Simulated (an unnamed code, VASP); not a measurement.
# Cross-check of TiFe between VASP and the unnamed code

One calculation is typed for both programs; each brings its own data sets and cutoff. How far apart do they land? The cell comes out of the VASP series on this material, whose earlier steps may have relaxed, scaled or displaced it; both programs get it as it stands.

Method: plane waves, with VASP 6.6.1 beside it; relaxation of cell and atoms at PBEsol and relaxation of cell and atoms at PBE, in the unnamed code.

**1. The structure**

It takes space group Pm-3m (No. 221, cubic). Conventional cell: a = 2.913 Å, b = 2.913 Å, c = 2.913 Å, α = 90.00°, β = 90.00°, γ = 90.00°. Nearest to Fe lie 8 Ti at 2.52 Å. Ti has 8 Fe at 2.52 Å nearest. Farther neighbours are not listed.

**2. VASP: relaxation of cell and atoms, PBEsol**

The relaxed volume is the usual yardstick between codes: its relative difference is about their pressure difference at one cell divided by the bulk modulus.

Lines of VASP's logs that name or quote its potential files are left out.

Contents of INCAR:

```
SYSTEM = TiFe
PREC = Accurate
ENCUT = 450
EDIFF = 1E-06
NELM = 100
ISMEAR = 1
SIGMA = 0.15
LREAL = .FALSE.
ALGO = Normal
GGA = PS
NBANDS = 17
ISPIN = 2
MAGMOM = 3 1
LMAXMIX = 4
LORBIT = 11
LWAVE = .FALSE.
LCHARG = .FALSE.
KPAR = 4
IBRION = 2
NSW = 50
ISIF = 3
EDIFFG = -0.004
```

Contents of POSCAR:

```
TiFe
1.0
    2.9132997678      0.0000000000      0.0000000000
    0.0000000000      2.9132997678      0.0000000000
    0.0000000000      0.0000000000      2.9132997678
Fe Ti
1 1
Direct
    0.0000000000      0.0000000000      0.0000000000
    0.5000000000      0.5000000000      0.5000000000
```

Contents of KPOINTS:

```
Automatic mesh
0
Gamma
16 16 16
0 0 0
```

The projector-augmented-wave data sets are Fe and Ti_sv (PBE family, release 64).

Command:

```
> mpirun -np 4 vasp_std
```

Numbers of over 12 decimals in the logs are rounded to 6 here.

What it wrote:

```text
[banner, memory and clock lines left out]
running    4 mpi-ranks, on    1 nodes
 distrk:  each k-point on    1 cores,    4 groups
 distr:  one band on    1 cores,    1 groups

 POSCAR found type information on POSCAR FeTi
 POSCAR found :  2 types and       2 ions
|                                                                             |
|               ----> ADVICE to this user running VASP <----                  |
|                                                                             |
|     You enforced a specific xc type in the INCAR file but a different       |
|     [... a line on the potential file left out ...]
|     I HOPE YOU KNOW WHAT YOU ARE DOING!                                     |
|                                                                             |

 LDA part: xc-table for (Slater+PW92), standard interpolation
 POSCAR, INCAR and KPOINTS ok, starting setup
 FFT: planning ... GRIDC
 FFT: planning ... GRID_SOFT
 FFT: planning ... GRID
 WAVECAR not read
 entering main loop
       N       E                     dE             d eps       ncg     rms          rms(c)
DAV:   1     0.150139034880E+03    0.15014E+03   -0.95545E+03 11620   0.140E+03
DAV:   2    -0.679011211422E+01   -0.15693E+03   -0.15148E+03 11707   0.338E+02
DAV:   3    -0.190316582179E+02   -0.12242E+02   -0.12055E+02 17615   0.899E+01
DAV:   4    -0.195308238365E+02   -0.49917E+00   -0.49694E+00 13819   0.145E+01
DAV:   5    -0.195475881491E+02   -0.16764E-01   -0.16760E-01 14840   0.261E+00    0.203E+01
DAV:   6    -0.209598378739E+02   -0.14122E+01   -0.23431E+01 11659   0.632E+01    0.171E+01
DAV:   7    -0.191969315163E+02    0.17629E+01   -0.24580E+01 14732   0.513E+01    0.131E+01
DAV:   8    -0.182348501896E+02    0.96208E+00   -0.46770E+00 15244   0.217E+01    0.332E+00
DAV:   9    -0.182077193803E+02    0.27131E-01   -0.13780E-01 14300   0.371E+00    0.207E+00
DAV:  10    -0.182146530921E+02   -0.69337E-02   -0.13471E-01 14959   0.343E+00    0.101E+00
DAV:  11    -0.182114577118E+02    0.31954E-02   -0.14108E-02 14082   0.138E+00    0.286E-01
DAV:  12    -0.182115927984E+02   -0.13509E-03   -0.21714E-03 14238   0.511E-01    0.117E-01
DAV:  13    -0.182115107226E+02    0.82076E-04   -0.21617E-04 15786   0.156E-01    0.597E-02
DAV:  14    -0.182114949324E+02    0.15790E-04   -0.13192E-05 14524   0.326E-02    0.287E-02
DAV:  15    -0.182114900761E+02    0.48564E-05   -0.14174E-05 12445   0.390E-02    0.149E-02
DAV:  16    -0.182114897516E+02    0.32445E-06   -0.18307E-06  6899   0.141E-02
   1 F= -.18211490E+02 E0= -.18211860E+02  d E =-.182115E+02  mag=    -0.0000
 curvature:   0.00 expect dE= 0.000E+00 dE for cont linesearch  0.000E+00
 trial: gam= 0.00000 g(F)=  0.000E+00 g(S)=  0.758E-04 ort = 0.000E+00 (trialstep = 0.100E+01)
 search vector abs. value=  0.758E-04
 bond charge predicted
       N       E                     dE             d eps       ncg     rms          rms(c)
DAV:   1    -0.182128082541E+02   -0.13182E-02   -0.29553E-02 11774   0.240E+00    0.342E-01
DAV:   2    -0.182131184769E+02   -0.31022E-03   -0.14755E-02 12692   0.149E+00    0.490E-01
DAV:   3    -0.182117256715E+02    0.13928E-02   -0.12045E-02 16245   0.116E+00    0.202E-01
DAV:   4    -0.182114377392E+02    0.28793E-03   -0.95013E-04 15552   0.297E-01    0.324E-02
DAV:   5    -0.182114562670E+02   -0.18528E-04   -0.49797E-05 16470   0.419E-02    0.291E-02
DAV:   6    -0.182114717757E+02   -0.15509E-04   -0.32323E-05 18783   0.284E-02    0.162E-02
DAV:   7    -0.182114756845E+02   -0.39087E-05   -0.89778E-06 13247   0.228E-02    0.278E-03
DAV:   8    -0.182114757183E+02   -0.33886E-07   -0.12122E-06  9564   0.711E-03
   2 F= -.18211476E+02 E0= -.18211848E+02  d E =0.140333E-04  mag=     0.0000
 trial-energy change:    0.000014  1 .order    0.000004   -0.000076    0.000084
 step:   0.3857(harm=  0.4747)  dis= 0.00000  next Energy=   -18.211504 (dE=-0.140E-04)
 bond charge predicted
       N       E                     dE             d eps       ncg     rms          rms(c)
DAV:   1    -0.182120103011E+02   -0.53462E-03   -0.11140E-02 11777   0.148E+00    0.210E-01
DAV:   2    -0.182121140945E+02   -0.10379E-03   -0.55221E-03 12723   0.910E-01    0.297E-01
DAV:   3    -0.182116046680E+02    0.50943E-03   -0.45294E-03 16251   0.708E-01    0.125E-01
DAV:   4    -0.182114935068E+02    0.11116E-03   -0.36648E-04 15442   0.185E-01    0.194E-02
DAV:   5    -0.182114998922E+02   -0.63853E-05   -0.18418E-05 16401   0.267E-02    0.179E-02
DAV:   6    -0.182115048419E+02   -0.49497E-05   -0.12282E-05 17564   0.171E-02    0.987E-03
DAV:   7    -0.182115058785E+02   -0.10367E-05   -0.33899E-06 11672   0.140E-02    0.156E-03
DAV:   8    -0.182115059212E+02   -0.42698E-07   -0.44686E-07  6806   0.454E-03
   3 F= -.18211506E+02 E0= -.18211877E+02  d E =-.161696E-04  mag=    -0.0000
 curvature:  -0.23 expect dE=-0.216E-06 dE for cont linesearch -0.216E-06
 trial: gam= 0.00000 g(F)=  0.325E-64 g(S)=  0.937E-06 ort =-0.843E-05 (trialstep = 0.877E+00)
 search vector abs. value=  0.937E-06
 reached required accuracy - stopping structural energy minimisation
```

Parts of OUTCAR (step 2):

```text
ion  position               nearest neighbor table
   1  0.000  0.000  0.000-   2 2.52   2 2.52   2 2.52   2 2.52   2 2.52   2 2.52   2 2.52   2 2.52

  LATTYP: Found a simple cubic cell.
 ALAT       =     2.9132997678

 Subroutine GETGRP returns: Found 48 space group operations
 (whereof 48 operations were pure point group operations)

The static configuration has the point symmetry O_h .

 Found    165 irreducible k-points:

   k-points           NKPTS =    165   k-points in BZ     NKDIM =    165   number of bands    NBANDS=     17

   dimension x,y,z NGX =    20 NGY =   20 NGZ =   20
   dimension x,y,z NGXF=    40 NGYF=   40 NGZF=   40

   ENCUT  =  450.0 eV  33.07 Ry    5.75 a.u.   5.04  5.04  5.04*2*pi/ulx,y,z

   NELECT =      20.0000    total number of electrons

 k-points in reciprocal lattice and weights: Automatic mesh
   0.00000000  0.00000000  0.00000000       0.000
   0.06250000  0.00000000  0.00000000       0.001
   0.12500000  0.00000000  0.00000000       0.001
   0.18750000  0.00000000  0.00000000       0.001
   0.25000000  0.00000000  0.00000000       0.001
   0.31250000  0.00000000  0.00000000       0.001
   0.37500000  0.00000000  0.00000000       0.001
   0.43750000  0.00000000  0.00000000       0.001
   0.50000000  0.00000000  0.00000000       0.001
[...]
0.50000000  0.50000000  0.43750000       0.001
   0.50000000  0.50000000  0.50000000       0.000

 average (electrostatic) potential at core
       1 -40.2405       2 -71.7072

 E-fermi :   8.8044

 spin component 1
 k-point     1 :       0.0000    0.0000    0.0000
  band No.  band energies     occupation
    ...
      6       4.8168      1.00000
      7       4.8168      1.00000
      8       7.7619      1.00000
      9       7.7619      1.00000
     10       7.7619      1.00000
     11      10.1202     -0.00000
     12      10.1202     -0.00000
     13      12.1809      0.00000
     14      12.1809      0.00000
     15      12.1809      0.00000
    ...

 k-point     2 :       0.0625    0.0000    0.0000
  band No.  band energies     occupation
    ...
      6       4.8572      1.00000
      7       4.8628      1.00000
      8       7.7556      1.00000
      9       7.7556      1.00000
     10       7.7807      1.00000
     11      10.0683     -0.00000
     12      10.1404     -0.00000
     13      12.0525      0.00000
     14      12.0525      0.00000
     15      12.1567      0.00000
    ...

 k-point     3 :       0.1250    0.0000    0.0000
  band No.  band energies     occupation
    ...
      6       4.9771      1.00000
      7       4.9925      1.00000
      8       7.7388      1.00000
      9       7.7388      1.00000
     10       7.8354      1.00000
     11       9.9149     -0.00000
     12      10.1950     -0.00000
     13      11.7153     -0.00000
     14      11.7153     -0.00000
     15      12.0865      0.00000
    ...

 k-point     4 :       0.1875    0.0000    0.0000
  band No.  band energies     occupation
    ...
      6       5.1722      1.00000
      7       5.1807      1.00000
      8       7.7180      1.00000
      9       7.7180      1.00000
     10       7.9208      1.00000
     11       9.6687     -0.00000
     12      10.2632     -0.00000
     13      11.2688     -0.00000
     14      11.2688     -0.00000
     15      11.9780      0.00000
    ...

 k-point     5 :       0.2500    0.0000    0.0000
  band No.  band energies     occupation
    ...
      6       5.3861      1.00000
      7       5.4344      1.00000
      8       7.7006      1.00000
      9       7.7006      1.00000
     10       8.0276      1.00000
     11       9.3447     -0.00000
     12      10.3029     -0.00000
     13      10.8014     -0.00000
     14      10.8014     -0.00000
     15      11.8438      0.00000
    ...

 k-point     6 :       0.3125    0.0000    0.0000
  band No.  band energies     occupation
    ...
      6       5.5493      1.00000
      7       5.7497      1.00000
      8       7.6927      1.00000
      9       7.6927      1.00000
     10       8.1424      1.00000
     11       8.9658     -0.03132
     12      10.2514     -0.00000
     13      10.3750     -0.00000
     14      10.3750     -0.00000
     15      11.7016     -0.00000
    ...

  Total        0.0035990      0.0035990      0.0035990     -0.0000000      0.0000000     -0.0000000
  in kB        0.2334150      0.2334150      0.2334150     -0.0000000      0.0000000     -0.0000000
  external PRESSURE =       0.2334150 kB  Pullay stress =       0.0000000 kB

  energy-cutoff  :      450.00
  volume of cell :       24.70
      direct lattice vectors                 reciprocal lattice vectors
     2.912422429 -0.000000000 -0.000000000     0.343356784  0.000000000  0.000000000
    -0.000000000  2.912422429 -0.000000000     0.000000000  0.343356784 -0.000000000
    -0.000000000  0.000000000  2.912422429     0.000000000  0.000000000  0.343356784

 POSITION                                       TOTAL-FORCE (eV/Angst)
 -----------------------------------------------------------------------------------
      0.00000      0.00000      0.00000         0.000000     -0.000000      0.000000
      1.45621      1.45621      1.45621        -0.000000      0.000000      0.000000
 -----------------------------------------------------------------------------------
    total drift:                               -0.000000      0.000000      0.000000

  FREE ENERGIE OF THE ION-ELECTRON SYSTEM (eV)
  ---------------------------------------------------
  free  energy   TOTEN  =       -18.2115059212 eV

  energy  without entropy=      -18.2126180564  energy(sigma->0) =      -18.21187663

 reached required accuracy - stopping structural energy minimisation

 total charge
# of ion       s       p       d       tot
------------------------------------------
    1        0.531   0.518   6.415   7.464
    2        2.276   6.220   1.941  10.436
--------------------------------------------------
tot          2.807   6.737   8.356  17.900

 magnetization (x)
# of ion       s       p       d       tot
------------------------------------------
    1        0.000  -0.000  -0.000  -0.000
    2        0.000   0.000   0.000   0.000
--------------------------------------------------
tot          0.000   0.000  -0.000  -0.000

[... 2 further parts left out ...]
```

The moments of the start collapse, so the state is non-magnetic; other starts or orders were not tried. LASPH is off, so gradient terms of the non-spherical density inside the spheres are left out; for open d or f shells this can shift gaps and moments.

[end of part 1 of 2]

[Lines on the potential files, build, host, timing and source positions are cut from VASP's logs without a mark.]

[Logs are printed without paths, hosts, clocks, repeated set-up lines and the standing remarks that a program may print on its own settings, such as how far it seeks lower states.]

[Hosts, paths, dates, database ids (printed as entryN), source tags and the programs' standing remarks are cut or masked in the printed files.]
